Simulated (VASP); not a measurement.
# KMgH3 (P4/mmm) in VASP: a series of runs

The runs below take KMgH3 through single point, with r2SCAN.

Everything below comes from runs of VASP 6.6.1. Logs are shortened: lines on timing, memory, paths and dates and some standing lists are left out, and cuts for length are marked.

### 1 The cell of the first run

The structure is tetragonal, space group P4/mmm (No. 123). Conventional cell: a = 3.924 Å, b = 3.924 Å, c = 4.226 Å, α = 90.00°, β = 90.00°, γ = 90.00°. K (site symmetry 4/mmm) has 12 H at 2.77 to 2.88 Å and 8 Mg at 3.49 Å within 3.7 Å. Within 2.6 Å of Mg (site symmetry 4/mmm) lie 6 H at 1.96 to 2.11 Å. H (site symmetry mmm) has 2 Mg at 1.96 Å within 2.6 Å. H (site symmetry 4/mmm) has 2 Mg at 2.11 Å and 4 K at 2.77 Å and 8 H at 2.88 Å within 2.9 Å.

### 2 Single point, r2SCAN (strain -0.025 along x and y, +0.050 along z)

Contents of POSCAR:

```
KMgH3
1.0
    3.9243750000      0.0000000000      0.0000000000
    0.0000000000      3.9243750000      0.0000000000
    0.0000000000      0.0000000000      4.2262500000
K Mg H
1 1 3
Direct
    0.0000000000      0.0000000000      0.0000000000
    0.5000000000      0.5000000000      0.5000000000
    0.0000000000      0.5000000000      0.5000000000
    0.5000000000      0.0000000000      0.5000000000
    0.5000000000      0.5000000000      0.0000000000
```

Contents of INCAR.step1:

```
SYSTEM = KMgH3
  PREC = Accurate
  ENCUT = 520
  ISMEAR = 0
  SIGMA = 0.05
  LREAL = .False.
  LASPH = .True.
  NELM = 100
  NBANDS = 15
  GGA = PE
  ALGO = Normal
  EDIFF = 1E-4
  LWAVE = .True.
  LCHARG = .False.
```

Contents of INCAR.step2:

```
SYSTEM = KMgH3
  PREC = Accurate
  ENCUT = 520
  EDIFF = 1E-6
  ISMEAR = 0
  SIGMA = 0.05
  LREAL = .False.
  LASPH = .True.
  NELM = 100
  ALGO = Normal
  ISIF = 2
  LWAVE = .False.
  LCHARG = .True.
  METAGGA = R2SCAN
  LMIXTAU = .True.
  LELF = .True.
  LVHAR = .True.
  NBANDS = 15
  ISTART = 1
```

Contents of KPOINTS:

```
Automatic mesh
0
Gamma
  6 6 6
  0 0 0
```

Potentials or basis: VASP PAW PBE potentials, release 64 (K_sv, Mg, H).

Run with:

```console
$ cat potpaw_PBE.64/K_sv/POTCAR potpaw_PBE.64/Mg/POTCAR potpaw_PBE.64/H/POTCAR > POTCAR
$ cp INCAR.step1 INCAR
$ mpirun -np 1 vasp_std > vasp.out
$ cp INCAR.step2 INCAR
$ mpirun -np 1 vasp_std > vasp.out
```

OUTCAR:

```text
SYSTEM = KMgH3
   PREC = Accurate
   ENCUT = 520
   EDIFF = 1E-6
   ISMEAR = 0
   LREAL = .False.
   LASPH = .True.
   NELM = 100
   ISIF = 2
   METAGGA = R2SCAN
   ISTART = 1

 ion  position               nearest neighbor table
   1  0.000  0.000  0.000-   2 3.49   2 3.49   2 3.49   2 3.49   2 3.49   2 3.49   2 3.49   2 3.49

   2  0.500  0.500  0.500-   3 1.96   4 1.96   4 1.96   3 1.96   5 2.11   5 2.11   1 3.49   1 3.49
                             1 3.49   1 3.49   1 3.49   1 3.49   1 3.49   1 3.49
   3  0.000  0.500  0.500-   2 1.96   2 1.96
   4  0.500  0.000  0.500-   2 1.96   2 1.96
   5  0.500  0.500  0.000-   2 2.11   2 2.11

  LATTYP: Found a simple tetragonal cell.
 ALAT       =     3.9243750000
 C/A-ratio  =     1.0769230769

  Lattice vectors:

 A1 = (   3.9243750000,   0.0000000000,   0.0000000000)
 A2 = (   0.0000000000,   3.9243750000,   0.0000000000)
 A3 = (   0.0000000000,   0.0000000000,   4.2262500000)

Analysis of symmetry for initial positions (statically):
=====================================================================
 Subroutine PRICEL returns:
 Original cell was already a primitive cell.

 Routine SETGRP: Setting up the symmetry group for a
 simple tetragonal supercell.

 Subroutine GETGRP returns: Found 16 space group operations
 (whereof 16 operations were pure point group operations)
 out of a pool of 16 trial point group operations.

The static configuration has the point symmetry D_4h.

Analysis of symmetry for dynamics (positions and initial velocities):
=====================================================================
 Subroutine PRICEL returns:
 Original cell was already a primitive cell.

 Routine SETGRP: Setting up the symmetry group for a
 simple tetragonal supercell.

 Subroutine GETGRP returns: Found 16 space group operations
 (whereof 16 operations were pure point group operations)
 out of a pool of 16 trial point group operations.

The dynamic configuration has the point symmetry D_4h.

 Subroutine INISYM returns: Found 16 space group operations
 (whereof 16 operations are pure point group operations),
 and found     1 'primitive' translations

----------------------------------------------------------------------------------------

                                     Primitive cell

  volume of cell :      65.0873

  direct lattice vectors                    reciprocal lattice vectors
     3.924375000  0.000000000  0.000000000     0.254817646  0.000000000  0.000000000
     0.000000000  3.924375000  0.000000000     0.000000000  0.254817646  0.000000000
     0.000000000  0.000000000  4.226250000     0.000000000  0.000000000  0.236616386

  length of vectors
     3.924375000  3.924375000  4.226250000     0.254817646  0.254817646  0.236616386

  position of ions in fractional coordinates (direct lattice)
     0.000000000  0.000000000  0.000000000
     0.500000000  0.500000000  0.500000000
     0.000000000  0.500000000  0.500000000
     0.500000000  0.000000000  0.500000000
     0.500000000  0.500000000  0.000000000

  ion indices of the primitive-cell ions
   primitive index   ion index
                 1           1
                 2           2
                 3           3
                 4           4
                 5           5

----------------------------------------------------------------------------------------

 KPOINTS: Automatic mesh

Automatic generation of k-mesh.
 Grid dimensions read from file:
 generate k-points for:    6    6    6

 Generating k-lattice:

  Cartesian coordinates                     Fractional coordinates (reciprocal lattice)
     0.042469608  0.000000000  0.000000000     0.166666667  0.000000000  0.000000000
     0.000000000  0.042469608  0.000000000     0.000000000  0.166666667  0.000000000
     0.000000000  0.000000000  0.039436064     0.000000000  0.000000000  0.166666667

  Length of vectors
     0.042469608  0.042469608  0.039436064

  Shift w.r.t. Gamma in fractional coordinates (k-lattice)
     0.000000000  0.000000000  0.000000000

 Subroutine IBZKPT returns following result:
 ===========================================

 Found     40 irreducible k-points:

 Following reciprocal coordinates:
            Coordinates               Weight
  0.000000  0.000000  0.000000      1.000000
  0.166667  0.000000  0.000000      4.000000
  0.333333  0.000000  0.000000      4.000000
  0.500000  0.000000  0.000000      2.000000
  0.166667  0.166667  0.000000      4.000000
  0.333333  0.166667  0.000000      8.000000
[... 16 lines left out ...]
  0.333333  0.000000  0.333333      8.000000
  0.500000  0.000000  0.333333      4.000000
 [... further k-points ...]
   k-points           NKPTS =     40   k-points in BZ     NKDIM =     40   number of bands    NBANDS=     15
   number of dos      NEDOS =    301   number of ions     NIONS =      5
   total plane-waves  NPLWV =  28800
   dimension x,y,z NGX =    30 NGY =   30 NGZ =   32
   dimension x,y,z NGXF=    60 NGYF=   60 NGZF=   64
   ions per type =               1   1   3
   NGX,Y,Z   is equivalent  to a cutoff of  12.71, 12.71, 12.59 a.u.
   NGXF,Y,Z  is equivalent  to a cutoff of  25.42, 25.42, 25.18 a.u.
 SYSTEM =  KMgH3
   PREC   = accura    normal or accurate (medium, high low for compatibility)
   ISTART =      1    job   : 0-new  1-cont  2-samecut
   ICHARG =      0    charge: 1-file 2-atom 10-const
   ISPIN  =      1    spin polarized calculation?
   LNONCOLLINEAR =      F non collinear calculations
   LSORBIT =      F    spin-orbit coupling
   LASPH  =      T    aspherical Exc in radial PAW
   ENCUT  =  520.0 eV  38.22 Ry    6.18 a.u.   7.30  7.30  7.86*2*pi/ulx,y,z
   NELM   =    100;   NELMIN=  2; NELMDL=  0     # of ELM steps
   EDIFF  = 0.1E-05   stopping-criterion for ELM
   LREAL  =      F    real-space projection
   EDIFFG = 0.1E-04   stopping-criterion for IOM
   NSW    =      0    number of steps for IOM
   IBRION =     -1    ionic relax: 0-MD 1-quasi-New 2-CG
   NFREE  =      0    steps in history (QN), initial steepest desc. (CG)
   ISIF   =      2    stress and relaxation
   ISYM   =      2    0-nonsym 1-usesym 2-fastsym
   POTIM  = 0.5000    time-step for ionic-motion
   TEBEG  =    0.0;   TEEND  =   0.0 temperature during run
   PSTRESS=    0.0 pullay stress
   NELECT =      14.0000    total number of electrons
   NUPDOWN=      -1.0000    fix difference up-down
   EMIN   =  10.00;   EMAX   =-10.00  energy-range for DOS
   EFERMI =   0.00;   METHOD = LEGACY
   ISMEAR =     0;   SIGMA  =   0.05  broadening in eV -4-tet -1-fermi 0-gaus
   EFERMI_NEDOS =   21; number of points for ismear=-14 and -15
   IALGO  =     38    algorithm
   IMIX   =      4    mixing-type and parameters
     AMIX     =   0.40;   BMIX     =  1.00
     AMIX_MAG =   1.60;   BMIX_MAG =  1.00
  volume/ion in A,a.u.               =      13.02        87.85
  Fermi-wavevector in a.u.,A,eV,Ry     =   0.980887  1.853607 13.090688  0.962138
  Thomas-Fermi vector in A             =   2.111851
   LORBIT       =      0    0 simple, 1 ext, 2 COOP (PROOUT), +10 PAW based schemes
   METAGGA = R2SCAN    functional components
   LHFCALC =     F    Hartree Fock is set to
   AEXX    =    0.0000 exact exchange contribution
   IVDW    =     0    specifies the selected vdW correction
   LEPSILON=     F    determine dielectric tensor
   LRPA    =     F    only Hartree local field effects (RPA)
 non-spin polarized calculation
 Gauss-broadening in eV      SIGMA  =   0.05
  energy-cutoff  :      520.00
  volume of cell :       65.09
 maximum number of plane-waves:      1772
 NGX is ok and might be reduce to    30
   NGX = 15   NGY = 15   NGZ = 15

 number of electron      13.9999996 magnetization

 Free energy of the ion-electron system (eV)
  ---------------------------------------------------
  ext. energy  EPLUGINS =         0.00000000
  ---------------------------------------------------
  free energy    TOTEN  =       -22.28695618 eV

  energy without entropy =      -22.28695618  energy(sigma->0) =      -22.28695618

 E-fermi :  -0.2623     XC(G=0):  -8.7085

 val. band max:       -0.5146439024   @ k =   0.0000   0.0000   0.5000
 cond. band min:       2.5617831687   @ k =   0.5000   0.5000   0.5000
 fundamental gap:      3.0764270711
 Fermi energy:        -0.2623053803

 k-point     1 :       0.0000    0.0000    0.0000
  band No.  band energies     occupation
      1     -30.6696      2.00000
      2     -13.3934      2.00000
      3     -13.3365      2.00000
      4     -13.3365      2.00000
      5      -6.0244      2.00000
      6      -1.1384      2.00000
      7      -0.8360      2.00000
      8       5.2206      0.00000
      9       6.3254      0.00000
     10       6.3254      0.00000
     11       7.8840      0.00000
     12       8.7594      0.00000
     13       9.2140      0.00000
     14       9.2140      0.00000
     15       9.6998      0.00000

 k-point     2 :       0.1667    0.0000    0.0000
  band No.  band energies     occupation
      1     -30.6658      2.00000
      2     -13.4085      2.00000
      3     -13.3868      2.00000
      4     -13.3305      2.00000
      5      -5.7462      2.00000
      6      -1.3400      2.00000
      7      -0.9395      2.00000
      8       5.1545      0.00000
      9       6.2448      0.00000
     10       6.3873      0.00000
     11       7.5958      0.00000
     12       8.5591      0.00000
     13       9.0650      0.00000
     14       9.3361      0.00000
     15       9.5962      0.00000
[... 365 lines left out ...]
      3     -13.4826      2.00000
      4     -13.3102      2.00000
      5      -4.3571      2.00000
      6      -2.1718      2.00000
      7      -1.8541      2.00000
      8       4.7273      0.00000
      9       5.7994      0.00000
     10       6.5189      0.00000
     11       7.7097      0.00000
     12       8.8988      0.00000
     13       9.0270      0.00000
     14       9.8775      0.00000
     15      10.2710      0.00000

 k-point    24 :       0.5000    0.0000    0.3333
  band No.  band energies     occupation
      1     -30.6497      2.00000
      2     -13.5805      2.00000
      3     -13.4701      2.00000
      4     -13.3043      2.00000
      5      -3.7686      2.00000
      6      -2.8211      2.00000
      7      -1.7820      2.00000
      8       4.2310      0.00000
      9       6.1136      0.00000
     10       6.6830      0.00000
     11       7.7173      0.00000
     12       8.2654      0.00000
     13       9.3673      0.00000
     14       9.4170      0.00000
     15      10.8178      0.00000

 [... further k-points ...]

------------------------ aborting loop because EDIFF is reached ----------------------------------------

  FORCE on cell =-STRESS in cart. coord.  units (eV):
  Direction    XX          YY          ZZ          XY          YZ          ZX
  --------------------------------------------------------------------------------------
  -------------------------------------------------------------------------------------
  Total        0.1480913      0.1480913     -1.2697929      0.0000000     -0.0000000      0.0000000
  in kB        3.6453900      3.6453900    -31.2569989      0.0000000     -0.0000000      0.0000000
  external PRESSURE =      -7.9887397 kB  Pullay stress =       0.0000000 kB

 VOLUME and BASIS-vectors are now :
 -----------------------------------------------------------------------------
  energy-cutoff  :      520.00
  volume of cell :       65.09
      direct lattice vectors                 reciprocal lattice vectors
     3.924375000  0.000000000  0.000000000     0.254817646  0.000000000  0.000000000
     0.000000000  3.924375000  0.000000000     0.000000000  0.254817646  0.000000000
     0.000000000  0.000000000  4.226250000     0.000000000  0.000000000  0.236616386

 POSITION                                       TOTAL-FORCE (eV/Angst)
 -----------------------------------------------------------------------------------
      0.00000      0.00000      0.00000         0.000000      0.000000      0.000000
      1.96219      1.96219      2.11313         0.000000      0.000000      0.000000
      0.00000      1.96219      2.11313         0.000000      0.000000      0.000000
      1.96219      0.00000      2.11313         0.000000      0.000000      0.000000
      1.96219      1.96219      0.00000         0.000000      0.000000      0.000000
 -----------------------------------------------------------------------------------
    total drift:                               -0.000000     -0.000000     -0.000000

  FREE ENERGIE OF THE ION-ELECTRON SYSTEM (eV)
  ---------------------------------------------------
  free  energy   TOTEN  =       -22.2869561796 eV

  energy  without entropy=      -22.2869561796  energy(sigma->0) =      -22.28695618
```

Run time: 90 s. Hardware: 1 thread of AMD EPYC 7R13 (Zen 3), shared host; peak memory 0.17 GiB.

What came out:

```yaml
Free_energy: -22.2870 eV
Pressure: -0.8 GPa
Band_gap_on_the_k_mesh: 3.08 eV (least direct gap 5.02 eV)
```

Caveat: the cell differs from its parent crystal (strain -0.025 along x and y, +0.050 along z); the PAW data sets were made with another functional, which shifts forces and pressure a little. A k mesh can miss the band edges.

### 3 Single point, r2SCAN (strain +0.025 along x and y, -0.050 along z)

POSCAR, as its differences from that of step 2:

```diff
@@ -2,5 +2,5 @@
 1.0
-    3.9243750000      0.0000000000      0.0000000000
-    0.0000000000      3.9243750000      0.0000000000
-    0.0000000000      0.0000000000      4.2262500000
+    4.1256250000      0.0000000000      0.0000000000
+    0.0000000000      4.1256250000      0.0000000000
+    0.0000000000      0.0000000000      3.8237500000
 K Mg H
```

Contents of INCAR.step1:

```
ALGO     = Normal         # electronic algorithm
EDIFF    = 1E-4           # SCF threshold, eV
ENCUT    = 520            # plane-wave cutoff, eV
GGA      = PE             # functional
ISMEAR   = 0              # smearing method
LASPH    = True           # aspherical terms in the spheres
LCHARG   = False          # write CHGCAR
LREAL    = False          # projectors in reciprocal space
LWAVE    = True           # write WAVECAR
NBANDS   = 15             # bands
NELM     = 100            # most SCF steps
PREC     = Accurate       # precision mode
SIGMA    = 0.05           # smearing width, eV
```

Contents of INCAR.step2:

```
ALGO     = Normal         # electronic algorithm
EDIFF    = 1E-6           # SCF threshold, eV
ENCUT    = 520            # plane-wave cutoff, eV
ISIF     = 2              # what is computed and relaxed
ISMEAR   = 0              # smearing method
ISTART   = 1            
LASPH    = True           # aspherical terms in the spheres
LCHARG   = False          # write CHGCAR
LMIXTAU  = True         
LREAL    = False          # projectors in reciprocal space
LWAVE    = False          # write WAVECAR
METAGGA  = R2SCAN         # meta-GGA
NBANDS   = 15             # bands
NELM     = 100            # most SCF steps
PREC     = Accurate       # precision mode
SIGMA    = 0.05           # smearing width, eV
```

Contents of KPOINTS:

```
k-points
0
Gamma
  6 6 6
```

Potentials or basis: VASP PAW PBE potentials, release 64 (K_sv, Mg, H).

Run with:

```console
$ cat potpaw_PBE.64/K_sv/POTCAR potpaw_PBE.64/Mg/POTCAR potpaw_PBE.64/H/POTCAR > POTCAR
$ cp INCAR.step1 INCAR
$ mpirun -np 1 vasp_std > vasp.out
$ cp INCAR.step2 INCAR
$ mpirun -np 1 vasp_std > vasp.out
```

It took 98 s on 1 thread of AMD EPYC 7R13 (Zen 3), shared host; peak memory 0.17 GiB.

Results (log left out):

| Item | Value |
| --- | --- |
| Free energy | -22.2834 eV |
| Pressure | -0.8 GPa |
| Band gap on the k mesh | 3.11 eV (least direct gap 5.08 eV) |

Stress tensor (GPa, compression positive):
```
-2.07  0.00  0.00
 0.00 -2.07  0.00
 0.00  0.00  1.79
```

Levels at points of the mesh, in eV from the valence-band top:
```csv
k point,band 4,band 5,band 6,band 7,band 8,band 9,band 10,band 11
"(0.00, 0.00, 0.00)",-12.77,-5.48,-0.57,-0.31,6.10,6.10,7.32,8.40
"(0.50, 0.00, 0.00)",-12.75,-3.97,-2.67,0.00,5.65,6.50,6.77,8.46
"(0.50, 0.50, 0.00)",-12.74,-3.13,-1.89,-1.89,4.26,7.08,8.15,8.15
"(0.00, 0.00, 0.50)",-12.80,-3.48,-2.79,-0.01,5.84,5.84,6.55,8.07
"(0.50, 0.00, 0.50)",-12.78,-2.66,-2.14,-1.73,4.30,6.83,7.30,7.51
"(0.50, 0.50, 0.50)",-12.92,-2.24,-1.97,-1.97,3.11,6.23,6.23,6.60
```

Caveat: the cell differs from its parent crystal (strain +0.025 along x and y, -0.050 along z); the PAW data sets were made with another functional, which shifts forces and pressure a little. A k mesh can miss the band edges.

### 4 Single point, r2SCAN (strain +0.050 along x and y, -0.050 along z)

POSCAR, as its differences from that of step 3:

```diff
@@ -2,4 +2,4 @@
 1.0
-    4.1256250000      0.0000000000      0.0000000000
-    0.0000000000      4.1256250000      0.0000000000
+    4.2262500000      0.0000000000      0.0000000000
+    0.0000000000      4.2262500000      0.0000000000
     0.0000000000      0.0000000000      3.8237500000
```

Contents of INCAR.step1:

```
SYSTEM = KMgH3
ALGO = Normal ; EDIFF = 1E-4
ENCUT = 520 ; GGA = PE
ISMEAR = 0 ; LASPH = .True.
LCHARG = .False. ; LREAL = .False.
LWAVE = .True. ; NBANDS = 15
NELM = 80 ; PREC = Accurate
SIGMA = 0.05
```

Contents of INCAR.step2:

```
SYSTEM = KMgH3
ALGO = Normal ; EDIFF = 1E-6
ENCUT = 520 ; ISIF = 2
ISMEAR = 0 ; ISTART = 1
LASPH = .True. ; LCHARG = .True.
LELF = .True. ; LMIXTAU = .True.
LREAL = .False. ; LVHAR = .True.
LWAVE = .False. ; METAGGA = R2SCAN
NBANDS = 15 ; NELM = 80
PREC = Accurate ; SIGMA = 0.05
```

Contents of KPOINTS:

```
k-points
0
Gamma
  6 6 6
  0 0 0
```

Run with:

```console
$ cat potpaw_PBE.64/K_sv/POTCAR potpaw_PBE.64/Mg/POTCAR potpaw_PBE.64/H/POTCAR > POTCAR
$ cp INCAR.step1 INCAR
$ mpirun -np 1 vasp_std > vasp.out
$ cp INCAR.step2 INCAR
$ mpirun -np 1 vasp_std > vasp.out
```

Wall time 93 s (1 thread of AMD EPYC 7R13 (Zen 3), shared host); peak memory 0.17 GiB.

Results (log left out):

```yaml
Free_energy: -22.2277 eV
Pressure: -2.2 GPa
Band_gap_on_the_k_mesh: 2.96 eV (least direct gap 4.81 eV)
```

Stress tensor (GPa, compression positive):
```
-3.65  0.00  0.00
 0.00 -3.65  0.00
 0.00  0.00  0.77
```

Levels at points of the mesh, in eV from the valence-band top:
| k point | band 3 | band 4 | band 5 | band 6 | band 7 | band 8 | band 9 | band 10 | band 11 | band 12 |
| --- | --- | --- | --- | --- | --- | --- | --- | --- | --- | --- |
| (0.00, 0.00, 0.00) | -12.90 | -12.83 | -5.32 | -0.57 | -0.27 | 5.82 | 5.82 | 7.39 | 8.18 | 9.32 |
| (0.50, 0.00, 0.00) | -12.88 | -12.82 | -3.95 | -2.56 | -0.01 | 5.45 | 6.45 | 6.90 | 8.23 | 9.25 |
| (0.50, 0.50, 0.00) | -13.02 | -12.81 | -3.14 | -1.84 | -1.84 | 4.20 | 6.85 | 8.25 | 8.25 | 9.32 |
| (0.00, 0.00, 0.50) | -12.86 | -12.86 | -3.32 | -2.73 | 0.00 | 5.72 | 5.72 | 6.55 | 7.72 | 9.37 |
| (0.50, 0.00, 0.50) | -12.99 | -12.85 | -2.51 | -2.17 | -1.63 | 4.28 | 6.50 | 7.16 | 7.42 | 8.18 |
| (0.50, 0.50, 0.50) | -12.96 | -12.96 | -2.22 | -1.85 | -1.85 | 2.96 | 6.07 | 6.07 | 6.51 | 10.43 |

Caveat: the cell differs from its parent crystal (strain +0.050 along x and y, -0.050 along z); the PAW data sets were made with another functional, which shifts forces and pressure a little.

[end of part 1 of 2]
